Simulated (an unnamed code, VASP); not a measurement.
# InSb: VASP beside the unnamed code, part 2 of 2

Aim: how closely do two programs agree when they are given the same cell, functional and k mesh? The cell is taken from a series of runs on this material, whose earlier steps may have relaxed, scaled, displaced or heated it; both programs get it as it stands.

VASP 6.6.1 and the unnamed code.

So far: Starting point; VASP: single point, RPBE.

**3. The unnamed code: single point, RPBE**

Level of this step: the unnamed code beside VASP: Kohn-Sham DFT, plane waves, RPBE (unnamed code).

The unnamed code runs on its default PAW (the set named soft_2) files.

The same cell, functional, mesh and smearing now go to the unnamed code, which takes its cutoff from its data sets.

Input file input.yaml:

```yaml
crystal:
  lattice:
    - [9.1615582998, 0.0, 0.0]
    - [-4.5807791499, 7.9341422258, 0.0]
    - [0.0, 0.0, 24.2807381423]
  atoms:
    - { symbol: Sb, position: [0.5, 0.0, 0.33359777] }
    - { symbol: Sb, position: [0.5, 0.5, 0.33359777] }
    - { symbol: Sb, position: [0.0, 0.0, 0.33359777] }
    - { symbol: Sb, position: [0.0, 0.5, 0.33359777] }
    - { symbol: Sb, position: [0.66666667, 0.83333333, 0.5014997084] }
    - { symbol: Sb, position: [0.66666667, 0.33333333, 0.5014997084] }
    - { symbol: Sb, position: [0.16666667, 0.83333333, 0.5014997084] }
    - { symbol: Sb, position: [0.16666667, 0.33333333, 0.5014997084] }
    - { symbol: In, position: [0.16666667, 0.83333333, 0.37210762] }
    - { symbol: In, position: [0.16666667, 0.33333333, 0.37210762] }
    - { symbol: In, position: [0.66666667, 0.83333333, 0.37210762] }
    - { symbol: In, position: [0.66666667, 0.33333333, 0.37210762] }
    - { symbol: In, position: [0.33333333, 0.66666667, 0.5402165133] }
    - { symbol: In, position: [0.33333333, 0.16666667, 0.5402165133] }
    - { symbol: In, position: [0.83333333, 0.66666667, 0.5402165133] }
    - { symbol: In, position: [0.83333333, 0.16666667, 0.5402165133] }
hamiltonian:
  xc: rpbe
  pseudopotentials: { kind: paw }
kpoints:
  mp_grid: { grid: [2, 2, 1] }
scf:
  occupations: { method: gaussian, width: 0.05 }
  n_extra_bands: 8
efield:
  axis: 3
  dipole_correction: true
  ramp_width: 0.04
output:
  forces: true
  eigenvalues: true
```

Started as:

```console
$ dft run input.yaml --threads 4 --pin off --max-ram 9216MiB --backend cpu --events-out ev --progress --plain --runs-dir out
```

Numbers of over 12 decimals in the logs are rounded to 6 here.

Output:

```text
scf.n_extra_bands = 8 over 112 filled bands (N_el = 224.0): the run solves 120 bands
Engine: dft, aarch64-unknown-linux-gnu
Pseudopotentials: kind: paw
Pseudopotential: Sb, paw, valence charge 15, recommended cutoff 420 eV (normal), Sb.paw
Pseudopotential: In, paw, valence charge 13, recommended cutoff 420 eV (normal), In.paw
Functional definition: RPBE
  parameter kappa = 0.804
  parameter beta = 0.066725
  exchange = rpbe_x(kappa = kappa, mu = beta*pi^2/3)
  correlation = pbe_c(beta = beta)
Crystal: 16 atoms, lattice volume = 1764.945 Å³
Basis set: ecut = 420 eV, 34665 PW (Γ), exchange–correlation on 128×128×360 points (8 copies of the dense FFT grid, shifted against one another)
Bands: 120, of which v1, the nominal top of the filled ones, is band 112 counted from 1 (111 counted from 0)
Symmetry: 24 space group operations
Space group: P3m1 (ITA 156), of the structure as read, at distance tolerance 1.2e-4 Å
k-points: 2 of 4
Non-local potential: Sb, projectors of the file, l = 0: 2, l = 1: 2, l = 2: 2, l = 3: 2
Non-local potential: In, projectors of the file, l = 0: 2, l = 1: 2, l = 2: 2, l = 3: 2
PAW form: soft (Blöchl's): semilocal exchange-correlation on the pseudo side does not see the compensation charge
PAW frozen core: Sb, regenerated for the run's functional, and the local potential with it (the file was generated under x = pbe(κ = 0.804, μ = 0.219515), c = pbe(β = 0.066725))
PAW frozen core: In, regenerated for the run's functional, and the local potential with it (the file was generated under x = pbe(κ = 0.804, μ = 0.219515), c = pbe(β = 0.066725))
PAW one-centre angular grid: Sb, 590 points (default); XC on 64 Gauss nodes
PAW one-centre angular grid: In, 590 points (default); XC on 64 Gauss nodes
Initial density: superposition of atomic densities (neutral atoms: chi_scale 0, normalization atom), corrected by the library's trained network
Initial wavefunctions: pseudopotential atomic-orbital guess
Functional: x = rpbe, c = pbe(β = 0.066725)
SCF iter   1: F=—  HF=-96793.266967 eV  |F-HF|=—  |Δ(HF+E_count)|=         —  Δρ=2.69e-3  dr2=1.63e0  ethr=1.77e-3  p=0.523 e·Å  D=5.36e-2 V/Å  ΔV_dip=-1.30 eV  dr2_dipole=5.30e-1  V_vac-E_F(+/−)=3.38/4.68 eV  ⟨swp⟩=7.0  Hψ=1055  notcnv=0
efield: sawtooth ramp at fractional position 0.9169 (placed from the atoms, in the widest stretch of the axis that holds none; the zero of the levels goes with the place), width 0.0400; the density the first Hamiltonian is built on has a dipole p = 0.523 e·Å; the dipole correction subtracts the counter field D = 5.36e-2 V/Å, which shifts the + side's vacuum level by -1.30 eV against the − side's; the planar-averaged density in the ramp window peaks in size at 1.9e-6 e/Å³
preconditioner: auto → Resta (q_TF=auto, 1.934 Å⁻¹)  ε∞=1.9  [insulator: Δε(μ)=0.520 eV  Ē_g=11.239 eV  σ=0.050 eV  W_gap=1.00  n_scr=212 (ndim 8)  ℏωp=10.6 eV  f_vac=0.639  D(μ)=0.00/eV (n_scr^D=0)  ε∞_Penn≈1.9  vacuum switching on, ρ_ref=9.2e-3 e/Å³]
SCF iter   2: F=—  HF=-96796.072834 eV  |F-HF|=—  |Δ(HF+E_count)|=    2.81e0  Δρ=1.31e-2  dr2=7.28e1  ethr=7.27e-4  p=1.418 e·Å  D=1.45e-1 V/Å  ΔV_dip=-3.53 eV  dr2_dipole=2.96e1  V_vac-E_F(+/−)=2.20/5.73 eV  ⟨swp⟩=4.0  Hψ=489  notcnv=0  defer=5  recentre
preconditioner: auto → LDOS  [insulator: Δε(μ)=0.074 eV  Ē_g=11.048 eV  σ=0.050 eV  W_gap=0.70  n_scr=212 (ndim 8)  ℏωp=10.6 eV  f_vac=0.639  D(μ)=25.71/eV (n_scr^D=138)  ε∞_Penn≈1.9  β→1.0]
SCF iter   3: F=—  HF=-96793.194169 eV  |F-HF|=—  |Δ(HF+E_count)|=    2.88e0  Δρ=2.05e-3  dr2=1.12e0  ethr=7.27e-4  p=0.555 e·Å  D=5.69e-2 V/Å  ΔV_dip=-1.38 eV  dr2_dipole=3.67e-1  V_vac-E_F(+/−)=3.32/4.70 eV  ⟨swp⟩=3.5  Hψ=432  notcnv=0  defer=2
SCF iter   4: F=—  HF=-96793.091173 eV  |F-HF|=—  |Δ(HF+E_count)|=   1.03e-1  Δρ=1.32e-3  dr2=3.37e-1  ethr=5.00e-4  p=0.636 e·Å  D=6.52e-2 V/Å  ΔV_dip=-1.58 eV  dr2_dipole=1.07e-1  V_vac-E_F(+/−)=3.14/4.72 eV  ⟨swp⟩=1.5  Hψ=302  notcnv=0  defer=3
SCF iter   5: F=—  HF=-96793.114264 eV  |F-HF|=—  |Δ(HF+E_count)|=   2.31e-2  Δρ=2.44e-3  dr2=2.06e0  ethr=1.50e-4  p=0.724 e·Å  D=7.42e-2 V/Å  ΔV_dip=-1.80 eV  dr2_dipole=7.12e-1  V_vac-E_F(+/−)=2.97/4.77 eV  ⟨swp⟩=2.5  Hψ=282  notcnv=0  defer=3  recentre
SCF iter   6: F=—  HF=-96793.101578 eV  |F-HF|=—  |Δ(HF+E_count)|=   1.27e-2  Δρ=1.04e-3  dr2=3.80e-1  ethr=1.50e-4  p=0.624 e·Å  D=6.40e-2 V/Å  ΔV_dip=-1.55 eV  dr2_dipole=1.29e-1  V_vac-E_F(+/−)=3.15/4.70 eV  ⟨swp⟩=2.5  Hψ=321  notcnv=0  defer=2
SCF iter   7: F=—  HF=-96793.083606 eV  |F-HF|=—  |Δ(HF+E_count)|=   1.80e-2  Δρ=8.05e-4  dr2=2.24e-1  ethr=1.50e-4  p=0.648 e·Å  D=6.65e-2 V/Å  ΔV_dip=-1.61 eV  dr2_dipole=7.68e-2  V_vac-E_F(+/−)=3.11/4.72 eV  ⟨swp⟩=1.0  Hψ=238  notcnv=0  defer=2
SCF iter   8: F=—  HF=-96793.070357 eV  |F-HF|=—  |Δ(HF+E_count)|=   1.32e-2  Δρ=4.64e-4  dr2=7.34e-2  ethr=1.00e-4  p=0.669 e·Å  D=6.86e-2 V/Å  ΔV_dip=-1.67 eV  dr2_dipole=2.49e-2  V_vac-E_F(+/−)=3.06/4.73 eV  ⟨swp⟩=1.0  Hψ=238  notcnv=0  defer=2
SCF iter   9: F=—  HF=-96793.066814 eV  |F-HF|=—  |Δ(HF+E_count)|=   3.54e-3  Δρ=9.74e-5  dr2=3.19e-3  ethr=3.28e-5  p=0.680 e·Å  D=6.98e-2 V/Å  ΔV_dip=-1.69 eV  dr2_dipole=1.09e-3  V_vac-E_F(+/−)=3.04/4.74 eV  ⟨swp⟩=1.0  Hψ=238  notcnv=0  defer=2
SCF iter  10: F=—  HF=-96793.066757 eV  |F-HF|=—  |Δ(HF+E_count)|=   5.66e-5  Δρ=4.78e-5  dr2=8.07e-4  ethr=1.42e-6  p=0.681 e·Å  D=6.99e-2 V/Å  ΔV_dip=-1.70 eV  dr2_dipole=2.80e-4  V_vac-E_F(+/−)=3.04/4.74 eV  ⟨swp⟩=1.0  Hψ=238  notcnv=0  defer=2
SCF iter  11: F=—  HF=-96793.066748 eV  |F-HF|=—  |Δ(HF+E_count)|=   8.74e-6  Δρ=2.02e-5  dr2=1.46e-4  ethr=3.60e-7  p=0.682 e·Å  D=6.99e-2 V/Å  ΔV_dip=-1.70 eV  dr2_dipole=5.18e-5  V_vac-E_F(+/−)=3.04/4.74 eV  ⟨swp⟩=1.0  Hψ=238  notcnv=0  defer=2
SCF iter  12: F=—  HF=-96793.066721 eV  |F-HF|=—  |Δ(HF+E_count)|=   2.73e-5  Δρ=1.15e-5  dr2=4.54e-5  ethr=6.50e-8  p=0.682 e·Å  D=7.00e-2 V/Å  ΔV_dip=-1.70 eV  dr2_dipole=1.54e-5  V_vac-E_F(+/−)=3.04/4.74 eV  ⟨swp⟩=1.0  Hψ=238  notcnv=0  defer=2
SCF iter  13: F=—  HF=-96793.066900 eV  |F-HF|=—  |Δ(HF+E_count)|=   1.78e-4  Δρ=6.69e-6  dr2=1.59e-5  ethr=2.03e-8  p=0.683 e·Å  D=7.00e-2 V/Å  ΔV_dip=-1.70 eV  dr2_dipole=5.33e-6  V_vac-E_F(+/−)=3.04/4.74 eV  ⟨swp⟩=2.0  Hψ=266  notcnv=0  defer=2
SCF iter  14: F=—  HF=-96793.066899 eV  |F-HF|=—  |Δ(HF+E_count)|=   5.72e-7  Δρ=9.54e-7  dr2=1.11e-7  ethr=7.08e-9  p=0.683 e·Å  D=7.00e-2 V/Å  ΔV_dip=-1.70 eV  dr2_dipole=1.85e-8  V_vac-E_F(+/−)=3.04/4.74 eV  ⟨swp⟩=2.0  Hψ=243  notcnv=0  defer=2
SCF iter  15: F=—  HF=-96793.066899 eV  |F-HF|=—  |Δ(HF+E_count)|=   1.92e-8  Δρ=1.44e-6  dr2=7.18e-7  ethr=4.46e-11  p=0.683 e·Å  D=7.00e-2 V/Å  ΔV_dip=-1.70 eV  dr2_dipole=2.52e-7  V_vac-E_F(+/−)=3.04/4.74 eV  ⟨swp⟩=14.0  Hψ=1076  notcnv=0
SCF iter  16: F=—  HF=-96793.066899 eV  |F-HF|=—  |Δ(HF+E_count)|=   1.22e-8  Δρ=5.83e-7  dr2=1.18e-7  ethr=4.96e-11  p=0.683 e·Å  D=7.00e-2 V/Å  ΔV_dip=-1.70 eV  dr2_dipole=4.18e-8  V_vac-E_F(+/−)=3.04/4.74 eV  ⟨swp⟩=2.0  Hψ=243  notcnv=0
SCF iter  17: F=-96793.066899 eV  HF=-96793.066899 eV  |F-HF|=3.32e-9  |Δ(HF+E_count)|=   2.74e-9  Δρ=1.06e-7  dr2=2.81e-9  ethr=4.46e-11  p=0.683 e·Å  D=7.00e-2 V/Å  ΔV_dip=-1.70 eV  dr2_dipole=1.04e-9  V_vac-E_F(+/−)=3.04/4.74 eV  ⟨swp⟩=3.0  Hψ=531  notcnv=0
SCF 1 converged in 17 iterations: F = -96793.066899 eV  dr2 = 2.81e-9
  greatest PAW one-centre occupation: 0.995 electrons in one spin orbital (limit 2), on the Sb atom at site 7 (counted from 0), in its partial waves of l = 2
SCF converged after 17 iterations
Free energy (F): -96793.066899 eV
Harris-Foulkes:  -96793.066899 eV  (|F-HF|=3.32e-9)
Internal energy: -96793.046925 eV  (E = F + TS)
E sigma→0 (E₀):  -96793.056912 eV
Entropy (-TS):   -0.019974 eV (-1.248 meV/atom)
Fermi energy:    -0.324339 eV
Dipole field:    D = 0.070018 V/Å  (p = 0.682935 e·Å, saw-weighted, corrected)
Work function:   Φ+ = 3.0369 eV   Φ− = 4.7370 eV
Levels:          The Fermi level and band energies are counted from a zero that moves with the ramp; work functions are not
--- Per-component energies (eV) ---
  E_band       = -3826.353079
  E_kinetic    = 3587.278225
  E_local      = -148191.791420  (includes V_loc(G=0)·N_el)
  E_nonlocal   = 5827.693459
  E_hartree    = 71439.188794
  E_xc         = -2828.600445
  E_vxc        = -1548.442600  (∫ρ·V_xc dr)
  E_paw        = -69976.824628  (= ΣΔE_a)
  E_vpaw       = -6380.057089  (= ΣTr[D̂ρ^β])
  E_aug_tail   = 0.000196  (compensation charges beyond the density's cutoff)
  E_efield     = 0.023909  (sawtooth field / dipole correction)
  E_vefield    = 0.592690  (∫n·V_field dr)
  E_ewald      = 43349.524703
  E_core_change = 0.460280  (= ΣΔE_core)
  E_smearing   = -0.019974  (= −TS)
  E_closure    = -0.000000  (closes the sum)
  Σ components = -96793.066899   (vs F -96793.066899, Δ=0.00e0)
--- Forces (eV/Å), atoms counted from 1 ---
  atom   1  Sb    -0.00000000    -0.00000000    -0.09416723
  atom   2  Sb     0.00000000    -0.00000000    -0.09416723
  atom   3  Sb    -0.00000000    -0.00000000    -0.09416723
  atom   4  Sb     0.00000000    -0.00000000    -0.09416723
  atom   5  Sb     0.00000000    -0.00000000     0.04957710
  atom   6  Sb    -0.00000000    -0.00000000     0.04957710
  atom   7  Sb     0.00000000    -0.00000000     0.04957710
  atom   8  Sb     0.00000000    -0.00000000     0.04957710
  atom   9  In    -0.00000000     0.00000000     0.08528488
  atom  10  In    -0.00000000     0.00000000     0.08528488
  atom  11  In     0.00000000     0.00000000     0.08528488
  atom  12  In     0.00000000     0.00000000     0.08528488
  atom  13  In     0.00000000     0.00000000    -0.04070139
  atom  14  In     0.00000000     0.00000000    -0.04070139
  atom  15  In    -0.00000000     0.00000000    -0.04070139
  atom  16  In    -0.00000000     0.00000000    -0.04070139
  max |Σ_I F_I| component: 2.66e-5 eV/Å
--- Band table (eV) ---
  k-point 0: bands = [... 108 lower, -1.3213, -1.3213, -0.3597, -0.3597, -0.1698, -0.1698, -0.1698, -0.0515, ... 4 higher]
  k-point 1: bands = [... 108 lower, -1.0396, -1.0396, -0.8731, -0.8731, -0.2671, -0.2671, 0.1502, 0.1502, ... 4 higher]
```

Wall time 9.3 s (4 threads of Arm Neoverse V2, shared host); peak memory 2.7 GiB.

**4. Comparison**

Known differences besides the potentials themselves: the cutoff is 420 eV in the unnamed code and 520 eV in VASP; the unnamed code makes its cores anew for this functional, VASP keeps those of its PBE data sets; VASP leaves aspherical gradient terms in its spheres out (LASPH is not set), the unnamed code keeps them. Total energies have different zeros and are not compared.

Forces on 7 of the 16 atoms, those with the largest forces and the largest differences (eV/Å; atoms numbered as in POSCAR):

| atom | unnamed code x, y, z | VASP x, y, z |
| --- | --- | --- |
| Sb1 | 0.000, 0.000, -0.094 | 0.000, 0.000, -0.098 |
| Sb2 | 0.000, 0.000, -0.094 | 0.000, 0.000, -0.098 |
| Sb3 | 0.000, 0.000, -0.094 | 0.000, 0.000, -0.098 |
| Sb4 | 0.000, 0.000, -0.094 | 0.000, 0.000, -0.098 |
| In9 | 0.000, 0.000, 0.085 | 0.000, 0.000, 0.089 |
| In10 | 0.000, 0.000, 0.085 | 0.000, 0.000, 0.089 |
| In11 | 0.000, 0.000, 0.085 | 0.000, 0.000, 0.089 |

The forces differ by 1.5 meV/Å r.m.s., which is 3.6 % of the r.m.s. force of 0.04 eV/Å (both taken over all components).

**5. Outcome**

* r.m.s. force difference (single point, RPBE): 1.5 meV/Å

What this shows: The r.m.s. force difference is 1.5 meV/Å (single point, RPBE), within the 12 meV/Å picked in this series as the mark of a large difference. Such differences can come from data sets, numerical settings and the points named under the comparisons, not from the functional's error against experiment.

[Lines on the potential files, build, host, timing and source positions are cut from VASP's logs without a mark.]

[Logs are printed without paths, hosts, clocks, repeated set-up lines and the standing remarks that a program may print on its own settings, such as how far it seeks lower states.]

[Hosts, paths, dates, database ids (printed as entryN), source tags and the programs' standing remarks are cut or masked in the printed files.]
